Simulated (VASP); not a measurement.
# BiTeI in VASP: further runs

One slab, BiTeI, is run at these levels: LDA; tasks: relaxation of cell and atoms.

Everything below comes from runs of VASP 6.6.1. Logs are shortened: lines on timing, memory, paths and dates and some standing lists are left out, and cuts for length are marked.

### 1 The structure

The cell holds a slab with vacuum, 3 atoms: a = 4.396 Å, b = 4.396 Å, c = 21.786 Å, α = 90.00°, β = 90.00°, γ = 120.00°.

### 2 Relaxation of cell and atoms, LDA

INCAR

```
PREC = Accurate
ENCUT = 600
EDIFF = 1E-6
ISMEAR = 0
SIGMA = 0.03
LREAL = False
LASPH = True
NELM = 80
ALGO = Normal
ISIF = 3
LWAVE = False
LCHARG = False
GGA = CA
IBRION = 2
NSW = 90
EDIFFG = -0.01
LATTICE_CONSTRAINTS = .TRUE. .TRUE. .FALSE.
```

KPOINTS

```
Automatic mesh
0
Gamma
  9 9 1
```

POSCAR

```
BiTeI
1.0
    4.3956872600      0.0000000000      0.0000000000
   -2.1978436300      3.8067768400      0.0000000000
    0.0000000000      0.0000000000     21.7861982200
Te Bi I
1 1 1
Direct
    0.6666666700      0.3333333400      0.4131055800
    0.0000000000      0.0000000000      0.4908341500
    0.3333333300      0.6666666600      0.5868944200
```

Potentials or basis: VASP PAW LDA potentials, release 64 (Te, Bi_d, I).

Started as:

```console
$ cat potpaw_LDA.64/Te/POTCAR potpaw_LDA.64/Bi_d/POTCAR potpaw_LDA.64/I/POTCAR > POTCAR
$ mpirun -np 1 vasp_std > vasp.out
```

OUTCAR:

```text
PREC = Accurate
   ENCUT = 600
   EDIFF = 1E-6
   ISMEAR = 0
   LREAL = False
   LASPH = True
   NELM = 80
   ISIF = 3
   GGA = CA
   IBRION = 2
   NSW = 90
   EDIFFG = -0.01

 ion  position               nearest neighbor table
   1  0.667  0.333  0.413-   2 3.05   2 3.05   2 3.05
   2  0.000  0.000  0.491-   1 3.05   1 3.05   1 3.05   3 3.29   3 3.29   3 3.29
   3  0.333  0.667  0.587-   2 3.29   2 3.29   2 3.29

  LATTYP: Found a hexagonal cell.
 ALAT       =     4.3956872600
 C/A-ratio  =     4.9562666612

  Lattice vectors:

 A1 = (   4.3956872600,   0.0000000000,   0.0000000000)
 A2 = (  -2.1978436300,   3.8067768400,   0.0000000000)
 A3 = (   0.0000000000,   0.0000000000,  21.7861982200)

Analysis of symmetry for initial positions (statically):
=====================================================================
 Subroutine PRICEL returns:
 Original cell was already a primitive cell.

 Routine SETGRP: Setting up the symmetry group for a
 hexagonal supercell.

 Subroutine GETGRP returns: Found  6 space group operations
 (whereof  6 operations were pure point group operations)
 out of a pool of 24 trial point group operations.

The static configuration has the point symmetry C_3v.

Analysis of symmetry for dynamics (positions and initial velocities):
=====================================================================
 Subroutine PRICEL returns:
 Original cell was already a primitive cell.

 Routine SETGRP: Setting up the symmetry group for a
 hexagonal supercell.

 Subroutine GETGRP returns: Found  6 space group operations
 (whereof  6 operations were pure point group operations)
 out of a pool of 24 trial point group operations.

The dynamic configuration has the point symmetry C_3v.

 Subroutine INISYM returns: Found  6 space group operations
 (whereof  6 operations are pure point group operations),
 and found     1 'primitive' translations

----------------------------------------------------------------------------------------

                                     Primitive cell

  volume of cell :     364.5572

  direct lattice vectors                    reciprocal lattice vectors
     4.395687260  0.000000000  0.000000000     0.227495711  0.131344710  0.000000000
    -2.197843630  3.806776840  0.000000000     0.000000000  0.262689420  0.000000000
     0.000000000  0.000000000 21.786198220     0.000000000  0.000000000  0.045900620

  length of vectors
     4.395687260  4.395687265 21.786198220     0.262689420  0.262689420  0.045900620

  position of ions in fractional coordinates (direct lattice)
     0.666666670  0.333333340  0.413105580
     0.000000000  0.000000000  0.490834150
     0.333333330  0.666666660  0.586894420

  ion indices of the primitive-cell ions
   primitive index   ion index
                 1           1
                 2           2
                 3           3

----------------------------------------------------------------------------------------

 KPOINTS: Automatic mesh

Automatic generation of k-mesh.
 Grid dimensions read from file:
 generate k-points for:    9    9    1

 Generating k-lattice:

  Cartesian coordinates                     Fractional coordinates (reciprocal lattice)
     0.025277301  0.014593857  0.000000000     0.111111111 -0.000000000  0.000000000
     0.000000000  0.029187713  0.000000000     0.000000000  0.111111111  0.000000000
     0.000000000  0.000000000  0.045900620     0.000000000  0.000000000  1.000000000

  Length of vectors
     0.029187713  0.029187713  0.045900620

  Shift w.r.t. Gamma in fractional coordinates (k-lattice)
     0.000000000  0.000000000  0.000000000

 Subroutine IBZKPT returns following result:
 ===========================================

 Found     12 irreducible k-points:

 Following reciprocal coordinates:
            Coordinates               Weight
  0.000000  0.000000  0.000000      1.000000
  0.111111  0.000000  0.000000      6.000000
  0.222222  0.000000  0.000000      6.000000
  0.333333  0.000000  0.000000      6.000000
  0.444444  0.000000  0.000000      6.000000
  0.111111  0.111111  0.000000      6.000000
  0.222222  0.111111  0.000000     12.000000
  0.333333  0.111111  0.000000     12.000000
  0.444444  0.111111  0.000000      6.000000
  0.222222  0.222222  0.000000      6.000000
  0.333333  0.222222  0.000000     12.000000
  0.333333  0.333333  0.000000      2.000000
   k-points           NKPTS =     12   k-points in BZ     NKDIM =     12   number of bands    NBANDS=     18
   number of dos      NEDOS =    301   number of ions     NIONS =      3
   total plane-waves  NPLWV = 233280
   dimension x,y,z NGX =    36 NGY =   36 NGZ =  180
   dimension x,y,z NGXF=    72 NGYF=   72 NGZF=  360
   ions per type =               1   1   1
   NGX,Y,Z   is equivalent  to a cutoff of  13.62, 13.62, 13.74 a.u.
   NGXF,Y,Z  is equivalent  to a cutoff of  27.23, 27.23, 27.47 a.u.
 SYSTEM =  unknown system
   PREC   = accura    normal or accurate (medium, high low for compatibility)
   ISTART =      0    job   : 0-new  1-cont  2-samecut
   ICHARG =      2    charge: 1-file 2-atom 10-const
   ISPIN  =      1    spin polarized calculation?
   LNONCOLLINEAR =      F non collinear calculations
   LSORBIT =      F    spin-orbit coupling
   LASPH  =      T    aspherical Exc in radial PAW
   ENCUT  =  600.0 eV  44.10 Ry    6.64 a.u.   8.78  8.78 43.51*2*pi/ulx,y,z
   NELM   =     80;   NELMIN=  2; NELMDL= -5     # of ELM steps
   EDIFF  = 0.1E-05   stopping-criterion for ELM
   LREAL  =      F    real-space projection
   EDIFFG = -.1E-01   stopping-criterion for IOM
   NSW    =     90    number of steps for IOM
   IBRION =      2    ionic relax: 0-MD 1-quasi-New 2-CG
   NFREE  =      1    steps in history (QN), initial steepest desc. (CG)
   ISIF   =      3    stress and relaxation
   ISYM   =      2    0-nonsym 1-usesym 2-fastsym
   POTIM  = 0.5000    time-step for ionic-motion
   TEBEG  =    0.0;   TEEND  =   0.0 temperature during run
   PSTRESS=    0.0 pullay stress
   NELECT =      28.0000    total number of electrons
   NUPDOWN=      -1.0000    fix difference up-down
   EMIN   =  10.00;   EMAX   =-10.00  energy-range for DOS
   EFERMI =   0.00;   METHOD = LEGACY
   ISMEAR =     0;   SIGMA  =   0.03  broadening in eV -4-tet -1-fermi 0-gaus
   EFERMI_NEDOS =   21; number of points for ismear=-14 and -15
   IALGO  =     38    algorithm
   IMIX   =      4    mixing-type and parameters
     AMIX     =   0.40;   BMIX     =  1.00
     AMIX_MAG =   1.60;   BMIX_MAG =  1.00
  volume/ion in A,a.u.               =     121.52       820.05
  Fermi-wavevector in a.u.,A,eV,Ry     =   0.695887  1.315036  6.588747  0.484259
  Thomas-Fermi vector in A             =   1.778785
   LORBIT       =      0    0 simple, 1 ext, 2 COOP (PROOUT), +10 PAW based schemes
   GGA     = CA    functional components
   LHFCALC =     F    Hartree Fock is set to
   AEXX    =    0.0000 exact exchange contribution
   IVDW    =     0    specifies the selected vdW correction
   LEPSILON=     F    determine dielectric tensor
   LRPA    =     F    only Hartree local field effects (RPA)
 conjugate gradient relaxation of ions
 non-spin polarized calculation
 Gauss-broadening in eV      SIGMA  =   0.03
  energy-cutoff  :      600.00
  volume of cell :      364.56
 maximum number of plane-waves:     12192
 NGX is ok and might be reduce to    36
   NGX = 17   NGY = 17   NGZ = 87

--------------------------------------- Ionic step        1  -------------------------------------------

 number of electron      27.9999999 magnetization

 Free energy of the ion-electron system (eV)
  ---------------------------------------------------
  ext. energy  EPLUGINS =         0.00000000
  ---------------------------------------------------
  free energy    TOTEN  =       -11.12559541 eV

  energy without entropy =      -11.12559541  energy(sigma->0) =      -11.12559541

------------------------ aborting loop because EDIFF is reached ----------------------------------------

  FORCE on cell =-STRESS in cart. coord.  units (eV):
  Direction    XX          YY          ZZ          XY          YZ          ZX
  --------------------------------------------------------------------------------------
  -------------------------------------------------------------------------------------
  Total       -1.6694191     -1.6694191     -1.3429928      0.0000000     -0.0000000     -0.0000000
  in kB       -7.3368614     -7.3368614     -5.9022639      0.0000000     -0.0000000     -0.0000000
  external PRESSURE =      -6.8586622 kB  Pullay stress =       0.0000000 kB

 VOLUME and BASIS-vectors are now :
 -----------------------------------------------------------------------------
  energy-cutoff  :      600.00
  volume of cell :      364.56
      direct lattice vectors                 reciprocal lattice vectors
     4.395687260  0.000000000  0.000000000     0.227495711  0.131344710  0.000000000
    -2.197843630  3.806776840  0.000000000     0.000000000  0.262689420  0.000000000
     0.000000000  0.000000000 21.786198220     0.000000000  0.000000000  0.045900620
[... 112 lines left out ...]
 POSITION                                       TOTAL-FORCE (eV/Angst)
 -----------------------------------------------------------------------------------
      2.14180      1.23657      9.00640         0.000000      0.000000     -0.034410
      4.28361     -0.00000     10.71154        -0.000000      0.000000      0.068533
      0.00000      2.47314     12.76167         0.000000     -0.000000     -0.034123
 -----------------------------------------------------------------------------------
    total drift:                               -0.000000      0.000006     -0.000188

  FREE ENERGIE OF THE ION-ELECTRON SYSTEM (eV)
  ---------------------------------------------------
  free  energy   TOTEN  =       -11.1776900535 eV

  energy  without entropy=      -11.1776900535  energy(sigma->0) =      -11.17769005

--------------------------------------- Ionic step        5  -------------------------------------------

 number of electron      27.9999999 magnetization

 Free energy of the ion-electron system (eV)
  ---------------------------------------------------
  ext. energy  EPLUGINS =         0.00000000
  ---------------------------------------------------
  free energy    TOTEN  =       -11.17791973 eV

  energy without entropy =      -11.17791973  energy(sigma->0) =      -11.17791973

 E-fermi :  -2.4862     XC(G=0):  -3.3789

 val. band max:       -2.6512481625   @ k =   0.1111   0.1111   0.0000
 cond. band min:      -1.1330541544   @ k =   0.0000   0.0000   0.0000
 fundamental gap:      1.5181940081
 Fermi energy:        -2.4862310785

 k-point     1 :       0.0000    0.0000    0.0000
  band No.  band energies     occupation
      1     -25.1343      2.00000
      2     -25.1343      2.00000
      3     -25.1194      2.00000
      4     -25.1152      2.00000
      5     -25.1152      2.00000
      6     -15.6386      2.00000
[... 10 lines left out ...]
     17      -0.3866      0.00000
     18       2.4697      0.00000
[... 251 lines left out ...]
 POSITION                                       TOTAL-FORCE (eV/Angst)
 -----------------------------------------------------------------------------------
      2.14134      1.23631      9.00411         0.000000     -0.000000      0.004900
     -0.00000      0.00000     10.71612         0.000000     -0.000000      0.000906
      0.00000      2.47261     12.75938        -0.000000      0.000000     -0.005807
 -----------------------------------------------------------------------------------
    total drift:                               -0.000000      0.000006     -0.000352

  FREE ENERGIE OF THE ION-ELECTRON SYSTEM (eV)
  ---------------------------------------------------
  free  energy   TOTEN  =       -11.1779197326 eV

  energy  without entropy=      -11.1779197326  energy(sigma->0) =      -11.17791973

 reached required accuracy - stopping structural energy minimisation
```

Run time: 6 min. Hardware: 1 thread of Intel Xeon Platinum 8488C (Sapphire Rapids), shared host; peak memory 0.5 GiB.

Results:

| Property | Result |
| --- | --- |
| Free energy | -11.1779 eV |
| Relaxed volume | 115.35 Å³/atom |
| Relaxed cell | a = 4.283 Å, b = 4.283 Å, c = 21.786 Å, α = 90.00°, β = 90.00°, γ = 120.00° |
| Space group after relaxing (to 0.05 Å) | P3m1 (No. 156) |
| Energy gained by relaxing | 17.4 meV/atom |
| Ionic steps | 5 |
| Largest force after relaxing | 0.006 eV/Å |
| Band gap on the k mesh | 1.52 eV, indirect (least direct gap 1.92 eV) |

Forces on the atoms (eV/Å):
```
Te   0.000  0.000  0.005
Bi   0.000  0.000  0.001
I    0.000  0.000 -0.006
```

The path:
| step | energy change (eV) | largest force (eV/Å) | pressure (GPa) | volume (Å³) |
| --- | --- | --- | --- | --- |
| 1 | 0.0000 | 0.4144 | -0.69 | 364.56 |
| 2 | -0.0490 | 0.2535 | 0.07 | 345.25 |
| 3 | -0.0493 | 0.2448 | 0.01 | 346.59 |
| 4 | -0.0521 | 0.0685 | 0.00 | 346.20 |
| 5 | -0.0523 | 0.0058 | 0.00 | 346.05 |

Final structure:
```
Te Bi I
1.0
     4.28269    0.00000    0.00000
    -2.14134    3.70892    0.00000
     0.00000    0.00000   21.78620
Te Bi I
1 1 1
Direct
  0.66667 0.33333 0.41329
  0.00000 0.00000 0.49188
  0.33333 0.66667 0.58566
```

Levels at points of the mesh, in eV from the valence-band top:
```tsv
k point	band 12	band 13	band 14	band 15	band 16	band 17
(0.00, 0.00, 0.00)	-0.51	-0.41	-0.41	1.52	2.26	2.26
```

Caveat: spin-orbit coupling is left out, which as a rule narrows the gap of such compounds by several tenths of an eV.

### 3 Relaxation of cell and atoms, LDA

This run uses another cell than the first one, of 115.35 Å³/atom, 0.949 times its volume.

Changes to INCAR since step 2:

```diff
@@ -2,3 +2,3 @@
 ENCUT = 600
-EDIFF = 1E-6
+EDIFF = 1E-7
 ISMEAR = 0
@@ -15,3 +15,3 @@
 NSW = 90
-EDIFFG = -0.01
+EDIFFG = -0.005
 LATTICE_CONSTRAINTS = .TRUE. .TRUE. .FALSE.
```

KPOINTS is that of step 2.

POSCAR

```
BiTeI                                   
1.0
    4.2826870873     -0.0000000000      0.0000000000
   -2.1413435437      3.7089158194      0.0000000000
    0.0000000000      0.0000000000     21.7861982200
  Te              Bi              I             
     1     1     1
Direct
     0.6666666699999979    0.3333333400000029    0.4132940285181851
     0.0000000000000000    0.0000000000000000    0.4918766798808603
     0.3333333300000021    0.6666666599999971    0.5856634416009523
```

Potentials or basis: VASP PAW LDA potentials, release 64 (Te, Bi_d, I).

Started as:

```console
$ cat potpaw_LDA.64/Te/POTCAR potpaw_LDA.64/Bi_d/POTCAR potpaw_LDA.64/I/POTCAR > POTCAR
$ mpirun -np 1 vasp_std > vasp.out
```

OUTCAR:

```text
PREC = Accurate
   ENCUT = 600
   EDIFF = 1E-7
   ISMEAR = 0
   LREAL = False
   LASPH = True
   NELM = 80
   ISIF = 3
   GGA = CA
   IBRION = 2
   NSW = 90
   EDIFFG = -0.005

 ion  position               nearest neighbor table
   1  0.667  0.333  0.413-   2 3.01   2 3.01   2 3.01
   2  0.000  0.000  0.492-   1 3.01   1 3.01   1 3.01   3 3.21   3 3.21   3 3.21
   3  0.333  0.667  0.586-   2 3.21   2 3.21   2 3.21

  LATTYP: Found a hexagonal cell.
 ALAT       =     4.2826870873
 C/A-ratio  =     5.0870394628

  Lattice vectors:

 A1 = (   4.2826870873,   0.0000000000,   0.0000000000)
[... 173 lines left out ...]
  FORCE on cell =-STRESS in cart. coord.  units (eV):
  Direction    XX          YY          ZZ          XY          YZ          ZX
  --------------------------------------------------------------------------------------
  -------------------------------------------------------------------------------------
  Total        0.0127726      0.0127726     -0.0292641     -0.0000000      0.0000000      0.0000000
  in kB        0.0591349      0.0591349     -0.1354880     -0.0000000      0.0000000      0.0000000
  external PRESSURE =      -0.0057394 kB  Pullay stress =       0.0000000 kB
[... 246 lines left out ...]
--------------------------------------- Ionic step        8  -------------------------------------------

 number of electron      27.9999999 magnetization

 Free energy of the ion-electron system (eV)
  ---------------------------------------------------
  ext. energy  EPLUGINS =         0.00000000
  ---------------------------------------------------
  free energy    TOTEN  =       -11.17763553 eV

  energy without entropy =      -11.17763553  energy(sigma->0) =      -11.17763553

 E-fermi :  -2.4903     XC(G=0):  -3.3581

 val. band max:       -2.6541263803   @ k =   0.1111   0.1111   0.0000
 cond. band min:      -1.1383323694   @ k =   0.0000   0.0000   0.0000
 fundamental gap:      1.5157940109
 Fermi energy:        -2.4903238466

 k-point     1 :       0.0000    0.0000    0.0000
  band No.  band energies     occupation
      1     -25.1365      2.00000
      2     -25.1365      2.00000
      3     -25.1217      2.00000
      4     -25.1174      2.00000
      5     -25.1174      2.00000
      6     -15.6395      2.00000
[... 271 lines left out ...]
  FREE ENERGIE OF THE ION-ELECTRON SYSTEM (eV)
  ---------------------------------------------------
  free  energy   TOTEN  =       -11.1776355252 eV

  energy  without entropy=      -11.1776355252  energy(sigma->0) =      -11.17763553

 reached required accuracy - stopping structural energy minimisation
```

CONTCAR:

```text
BiTeI
   1.00000000000000
     4.2839230734455729   -0.0000000000000167    0.0000000000000000
    -2.1419615367728153    3.7099862148054212    0.0000000000000000
     0.0000000000000000    0.0000000000000000   21.7861982199999993
  Te              Bi              I
     1     1     1
Direct
     0.6666666699999979    0.3333333400000029    0.4133279293953236
     0.0000000000000000    0.0000000000000000    0.4918788661080247
     0.3333333300000021    0.6666666599999971    0.5856273544966494

  0.00000000E+00  0.00000000E+00  0.00000000E+00
  0.00000000E+00  0.00000000E+00  0.00000000E+00
  0.00000000E+00  0.00000000E+00  0.00000000E+00
```

Run time: 8.2 min. Hardware: 1 thread of Intel Xeon Platinum 8488C (Sapphire Rapids), shared host; peak memory 0.49 GiB.

Results:

| Property | Result |
| --- | --- |
| Free energy | -11.1776 eV |
| Relaxed volume | 115.42 Å³/atom |
| Relaxed cell | a = 4.284 Å, b = 4.284 Å, c = 21.786 Å, α = 90.00°, β = 90.00°, γ = 120.00° |
| Space group after relaxing (to 0.05 Å) | P3m1 (No. 156) |
| Energy gained by relaxing | 0.0 meV/atom |
| Ionic steps | 8 |
| Largest force after relaxing | 0.005 eV/Å |
| Band gap on the k mesh | 1.52 eV, indirect (least direct gap 1.92 eV) |

Forces in eV/Å, atoms in the order of the input:
```
Te   0.000  0.000  0.005
Bi   0.000  0.000  0.000
I    0.000  0.000 -0.005
```

Final structure:
```cif
data_structure
_symmetry_space_group_name_H-M 'P 1'
_symmetry_Int_Tables_number 1
_cell_length_a 4.2839
_cell_length_b 4.2839
_cell_length_c 21.7862
_cell_angle_alpha 90.000
_cell_angle_beta 90.000
_cell_angle_gamma 120.000
_cell_volume 346.25
loop_
_atom_site_label
_atom_site_type_symbol
_atom_site_fract_x
_atom_site_fract_y
_atom_site_fract_z
_atom_site_occupancy
Te1 Te 0.66667 0.33333 0.41333 1
Bi1 Bi 0.00000 0.00000 0.49188 1
I1 I 0.33333 0.66667 0.58563 1
```

Caveat: spin-orbit coupling is left out, which as a rule narrows the gap of such compounds by several tenths of an eV. LDA gaps usually lie below the measured ones, often by a third to a half.
